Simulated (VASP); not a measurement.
# Sr3CdO4 (Pm-3m) in VASP: single point with r2SCAN

Aim: the single point of Sr3CdO4 with r2SCAN.

Everything below comes from runs of VASP 6.6.1. Logs are shortened: lines on timing, memory, paths and dates and some standing lists are left out, and cuts for length are marked.

## Step 1: The cell of the first run

It takes space group Pm-3m (No. 221, cubic). Conventional cell: a = 5.062 Å, b = 5.062 Å, c = 5.062 Å, α = 90.00°, β = 90.00°, γ = 90.00°. Sr (site symmetry 4/mmm) has 6 O at 2.53 Å within 3.3 Å. Within 3.3 Å of Cd (site symmetry m-3m) lie 6 O at 2.53 Å. Within 3.3 Å of O (site symmetry m-3m) lie 6 Sr at 2.53 Å. Within 3.3 Å of O (site symmetry 4/mmm) lie 4 Sr at 2.53 Å and 2 Cd at 2.53 Å.

## Step 2: Single point, r2SCAN

Input file POSCAR:

```
Sr3CdO4
1.0
    5.0623790000      0.0000000000      0.0000000000
    0.0000000000      5.0623790000      0.0000000000
    0.0000000000      0.0000000000      5.0623790000
Sr Cd O
3 1 4
Direct
    0.5000000000      0.0000000000      0.5000000000
    0.0000000000      0.5000000000      0.5000000000
    0.5000000000      0.5000000000      0.0000000000
    0.0000000000      0.0000000000      0.0000000000
    0.5000000000      0.5000000000      0.5000000000
    0.5000000000      0.0000000000      0.0000000000
    0.0000000000      0.0000000000      0.5000000000
    0.0000000000      0.5000000000      0.0000000000
```

Input file INCAR.step1:

```
PREC = Accurate
ENCUT = 660
ISMEAR = 0
SIGMA = 0.01
LREAL = False
LASPH = True
NELM = 120
NBANDS = 43
GGA = PE
ALGO = Normal
EDIFF = 1E-5
LWAVE = True
LCHARG = False
GGA_COMPAT = False
```

Input file INCAR.step2:

```
PREC = Accurate
ENCUT = 660
EDIFF = 1E-6
ISMEAR = 0
SIGMA = 0.01
LREAL = False
LASPH = True
NELM = 120
ALGO = Normal
ISIF = 2
LWAVE = False
LCHARG = False
METAGGA = R2SCAN
LMIXTAU = True
NBANDS = 43
ISTART = 1
GGA_COMPAT = False
```

Input file KPOINTS:

```
regular mesh
0
Gamma
  3 3 3
```

Potentials or basis: VASP PAW PBE potentials, release 64 (Sr_sv, Cd, O).

On the command line:

```bash
> cat potpaw_PBE.64/Sr_sv/POTCAR potpaw_PBE.64/Cd/POTCAR potpaw_PBE.64/O/POTCAR > POTCAR
> cp INCAR.step1 INCAR
> mpirun -np 1 vasp_std > vasp.out
> cp INCAR.step2 INCAR
> mpirun -np 1 vasp_std > vasp.out
```

OUTCAR:

```text
PREC = Accurate
   ENCUT = 660
   EDIFF = 1E-6
   ISMEAR = 0
   LREAL = False
   LASPH = True
   NELM = 120
   ISIF = 2
   METAGGA = R2SCAN
   ISTART = 1

 ion  position               nearest neighbor table
   1  0.500  0.000  0.500-   5 2.53   6 2.53   7 2.53   6 2.53   5 2.53   7 2.53   3 3.58   4 3.58
                             2 3.58   2 3.58   3 3.58   3 3.58   3 3.58   2 3.58   4 3.58   4 3.58
   2  0.000  0.500  0.500-   5 2.53   7 2.53   8 2.53   8 2.53   7 2.53   5 2.53   3 3.58   4 3.58
                             1 3.58   1 3.58   4 3.58   3 3.58   4 3.58   1 3.58   3 3.58   4 3.58
   3  0.500  0.500  0.000-   5 2.53   6 2.53   8 2.53   5 2.53   6 2.53   8 2.53   1 3.58   2 3.58
                             1 3.58   1 3.58   4 3.58   2 3.58   1 3.58   2 3.58   4 3.58   4 3.58
   4  0.000  0.000  0.000-   6 2.53   7 2.53   8 2.53   7 2.53   8 2.53   6 2.53   1 3.58   2 3.58
                             1 3.58   2 3.58   3 3.58   2 3.58   2 3.58   1 3.58   3 3.58   3 3.58
   5  0.500  0.500  0.500-   1 2.53   2 2.53   3 2.53   3 2.53   1 2.53   2 2.53
   6  0.500  0.000  0.000-   1 2.53   3 2.53   4 2.53   1 2.53   3 2.53   4 2.53
   7  0.000  0.000  0.500-   1 2.53   2 2.53   4 2.53   4 2.53   2 2.53   1 2.53
   8  0.000  0.500  0.000-   2 2.53   3 2.53   4 2.53   2 2.53   4 2.53   3 2.53

  LATTYP: Found a simple cubic cell.
 ALAT       =     5.0623790000

  Lattice vectors:

 A1 = (   5.0623790000,   0.0000000000,   0.0000000000)
 A2 = (   0.0000000000,   5.0623790000,   0.0000000000)
 A3 = (   0.0000000000,   0.0000000000,   5.0623790000)

Analysis of symmetry for initial positions (statically):
=====================================================================
 Subroutine PRICEL returns:
 Original cell was already a primitive cell.

 Routine SETGRP: Setting up the symmetry group for a
 simple cubic supercell.

 Subroutine GETGRP returns: Found 48 space group operations
 (whereof 48 operations were pure point group operations)
 out of a pool of 48 trial point group operations.

The static configuration has the point symmetry O_h .

Analysis of symmetry for dynamics (positions and initial velocities):
=====================================================================
 Subroutine PRICEL returns:
 Original cell was already a primitive cell.

 Routine SETGRP: Setting up the symmetry group for a
 simple cubic supercell.

 Subroutine GETGRP returns: Found 48 space group operations
 (whereof 48 operations were pure point group operations)
 out of a pool of 48 trial point group operations.

The dynamic configuration has the point symmetry O_h .

 Subroutine INISYM returns: Found 48 space group operations
 (whereof 48 operations are pure point group operations),
 and found     1 'primitive' translations

----------------------------------------------------------------------------------------

                                     Primitive cell

  volume of cell :     129.7370

  direct lattice vectors                    reciprocal lattice vectors
     5.062379000  0.000000000  0.000000000     0.197535586  0.000000000  0.000000000
     0.000000000  5.062379000  0.000000000     0.000000000  0.197535586  0.000000000
     0.000000000  0.000000000  5.062379000     0.000000000  0.000000000  0.197535586

  length of vectors
     5.062379000  5.062379000  5.062379000     0.197535586  0.197535586  0.197535586

  position of ions in fractional coordinates (direct lattice)
     0.500000000  0.000000000  0.500000000
     0.000000000  0.500000000  0.500000000
     0.500000000  0.500000000  0.000000000
     0.000000000  0.000000000  0.000000000
     0.500000000  0.500000000  0.500000000
     0.500000000  0.000000000  0.000000000
     0.000000000  0.000000000  0.500000000
     0.000000000  0.500000000  0.000000000

  ion indices of the primitive-cell ions
   primitive index   ion index
                 1           1
                 2           2
                 3           3
                 4           4
                 5           5
                 6           6
                 7           7
                 8           8

----------------------------------------------------------------------------------------

 KPOINTS: regular mesh

Automatic generation of k-mesh.
 Grid dimensions read from file:
 generate k-points for:    3    3    3

 Generating k-lattice:

  Cartesian coordinates                     Fractional coordinates (reciprocal lattice)
     0.065845195  0.000000000  0.000000000     0.333333333  0.000000000  0.000000000
     0.000000000  0.065845195  0.000000000     0.000000000  0.333333333  0.000000000
     0.000000000  0.000000000  0.065845195     0.000000000  0.000000000  0.333333333

  Length of vectors
     0.065845195  0.065845195  0.065845195

  Shift w.r.t. Gamma in fractional coordinates (k-lattice)
     0.000000000  0.000000000  0.000000000

 Subroutine IBZKPT returns following result:
 ===========================================

 Found      4 irreducible k-points:

 Following reciprocal coordinates:
            Coordinates               Weight
  0.000000  0.000000  0.000000      1.000000
  0.333333  0.000000  0.000000      6.000000
  0.333333  0.333333  0.000000     12.000000
  0.333333  0.333333  0.333333      8.000000
   k-points           NKPTS =      4   k-points in BZ     NKDIM =      4   number of bands    NBANDS=     43
   number of dos      NEDOS =    301   number of ions     NIONS =      8
   total plane-waves  NPLWV =  74088
   dimension x,y,z NGX =    42 NGY =   42 NGZ =   42
   dimension x,y,z NGXF=    84 NGYF=   84 NGZF=   84
   ions per type =               3   1   4
   NGX,Y,Z   is equivalent  to a cutoff of  13.79, 13.79, 13.79 a.u.
   NGXF,Y,Z  is equivalent  to a cutoff of  27.59, 27.59, 27.59 a.u.
 SYSTEM =  unknown system
   PREC   = accura    normal or accurate (medium, high low for compatibility)
   ISTART =      1    job   : 0-new  1-cont  2-samecut
   ICHARG =      0    charge: 1-file 2-atom 10-const
   ISPIN  =      1    spin polarized calculation?
   LNONCOLLINEAR =      F non collinear calculations
   LSORBIT =      F    spin-orbit coupling
   LASPH  =      T    aspherical Exc in radial PAW
   ENCUT  =  660.0 eV  48.51 Ry    6.96 a.u.  10.60 10.60 10.60*2*pi/ulx,y,z
   NELM   =    120;   NELMIN=  2; NELMDL=  0     # of ELM steps
   EDIFF  = 0.1E-05   stopping-criterion for ELM
   LREAL  =      F    real-space projection
   EDIFFG = 0.1E-04   stopping-criterion for IOM
   NSW    =      0    number of steps for IOM
   IBRION =     -1    ionic relax: 0-MD 1-quasi-New 2-CG
   NFREE  =      0    steps in history (QN), initial steepest desc. (CG)
   ISIF   =      2    stress and relaxation
   ISYM   =      2    0-nonsym 1-usesym 2-fastsym
   POTIM  = 0.5000    time-step for ionic-motion
   TEBEG  =    0.0;   TEEND  =   0.0 temperature during run
   PSTRESS=    0.0 pullay stress
   NELECT =      66.0000    total number of electrons
   NUPDOWN=      -1.0000    fix difference up-down
   EMIN   =  10.00;   EMAX   =-10.00  energy-range for DOS
   EFERMI =   0.00;   METHOD = LEGACY
   ISMEAR =     0;   SIGMA  =   0.01  broadening in eV -4-tet -1-fermi 0-gaus
   EFERMI_NEDOS =   21; number of points for ismear=-14 and -15
   IALGO  =     38    algorithm
   IMIX   =      4    mixing-type and parameters
     AMIX     =   0.40;   BMIX     =  1.00
     AMIX_MAG =   1.60;   BMIX_MAG =  1.00
  volume/ion in A,a.u.               =      16.22       109.44
  Fermi-wavevector in a.u.,A,eV,Ry     =   1.306877  2.469640 23.237776  1.707928
  Thomas-Fermi vector in A             =   2.437650
   LORBIT       =      0    0 simple, 1 ext, 2 COOP (PROOUT), +10 PAW based schemes
   METAGGA = R2SCAN    functional components
   LHFCALC =     F    Hartree Fock is set to
   AEXX    =    0.0000 exact exchange contribution
   IVDW    =     0    specifies the selected vdW correction
   LEPSILON=     F    determine dielectric tensor
   LRPA    =     F    only Hartree local field effects (RPA)
 non-spin polarized calculation
 Gauss-broadening in eV      SIGMA  =   0.01
  energy-cutoff  :      660.00
  volume of cell :      129.74
 maximum number of plane-waves:      5025
 NGX is ok and might be reduce to    42
   NGX = 21   NGY = 21   NGZ = 21

 number of electron      65.9999980 magnetization

 Free energy of the ion-electron system (eV)
  ---------------------------------------------------
  ext. energy  EPLUGINS =         0.00000000
  ---------------------------------------------------
  free energy    TOTEN  =      -109.45484333 eV

  energy without entropy =     -109.45484333  energy(sigma->0) =     -109.45484333

 E-fermi :   1.3799     XC(G=0): -10.8838

 val. band max:        1.2242333993   @ k =   0.0000   0.0000   0.0000
 cond. band min:       2.3671780862   @ k =   0.0000   0.0000   0.0000
 fundamental gap:      1.1429446869
 Fermi energy:         1.3799489935

 k-point     1 :       0.0000    0.0000    0.0000
  band No.  band energies     occupation
      1     -31.9929      2.00000
      2     -31.8273      2.00000
      3     -31.8273      2.00000
      4     -15.2931      2.00000
      5     -15.1556      2.00000
      6     -15.1556      2.00000
[... 35 lines left out ...]
     42      10.3583      0.00000
     43      10.3583      0.00000

 k-point     2 :       0.3333    0.0000    0.0000
  band No.  band energies     occupation
      1     -31.9565      2.00000
      2     -31.8610      2.00000
      3     -31.8254      2.00000
      4     -15.6941      2.00000
      5     -15.5681      2.00000
      6     -15.3054      2.00000
[... 35 lines left out ...]
     42      10.0972      0.00000
     43      10.8157      0.00000

 k-point     3 :       0.3333    0.3333    0.0000
  band No.  band energies     occupation
      1     -31.9259      2.00000
      2     -31.8654      2.00000
      3     -31.8462      2.00000
      4     -15.9732      2.00000
      5     -15.6897      2.00000
      6     -15.5928      2.00000
[... 35 lines left out ...]
     42      10.1273      0.00000
     43      10.2566      0.00000

 k-point     4 :       0.3333    0.3333    0.3333
  band No.  band energies     occupation
      1     -31.9050      2.00000
      2     -31.8633      2.00000
      3     -31.8633      2.00000
      4     -16.0103      2.00000
      5     -15.9496      2.00000
      6     -15.9232      2.00000
[... 35 lines left out ...]
     42      10.6351      0.00000
     43      10.6351      0.00000

------------------------ aborting loop because EDIFF is reached ----------------------------------------

  FORCE on cell =-STRESS in cart. coord.  units (eV):
  Direction    XX          YY          ZZ          XY          YZ          ZX
  --------------------------------------------------------------------------------------
  -------------------------------------------------------------------------------------
  Total        0.0368923      0.0368923      0.0368923      0.0000000      0.0000000     -0.0000000
  in kB        0.4555982      0.4555982      0.4555982      0.0000000      0.0000000     -0.0000000
  external PRESSURE =       0.4555982 kB  Pullay stress =       0.0000000 kB

 VOLUME and BASIS-vectors are now :
 -----------------------------------------------------------------------------
  energy-cutoff  :      660.00
  volume of cell :      129.74
      direct lattice vectors                 reciprocal lattice vectors
     5.062379000  0.000000000  0.000000000     0.197535586  0.000000000  0.000000000
     0.000000000  5.062379000  0.000000000     0.000000000  0.197535586  0.000000000
     0.000000000  0.000000000  5.062379000     0.000000000  0.000000000  0.197535586

 POSITION                                       TOTAL-FORCE (eV/Angst)
 -----------------------------------------------------------------------------------
      2.53119      0.00000      2.53119         0.000000      0.000000      0.000000
      0.00000      2.53119      2.53119         0.000000      0.000000      0.000000
      2.53119      2.53119      0.00000         0.000000      0.000000      0.000000
      0.00000      0.00000      0.00000         0.000000      0.000000      0.000000
      2.53119      2.53119      2.53119         0.000000      0.000000      0.000000
      2.53119      0.00000      0.00000         0.000000      0.000000      0.000000
      0.00000      0.00000      2.53119         0.000000      0.000000      0.000000
      0.00000      2.53119      0.00000         0.000000      0.000000      0.000000
 -----------------------------------------------------------------------------------
    total drift:                                0.000000      0.000000     -0.000000

  FREE ENERGIE OF THE ION-ELECTRON SYSTEM (eV)
  ---------------------------------------------------
  free  energy   TOTEN  =      -109.4548433270 eV

  energy  without entropy=     -109.4548433270  energy(sigma->0) =     -109.45484333
```

Run time: 3.2 min. Hardware: 1 thread of AMD EPYC 7R43 (Zen 3), shared host; peak memory 0.26 GiB.

Results:

* Free energy: -109.4548 eV
* Pressure: 0.0 GPa
* Band gap on the k mesh: 1.14 eV

Caveat: the PAW data sets were made with another functional, which shifts forces and pressure a little.
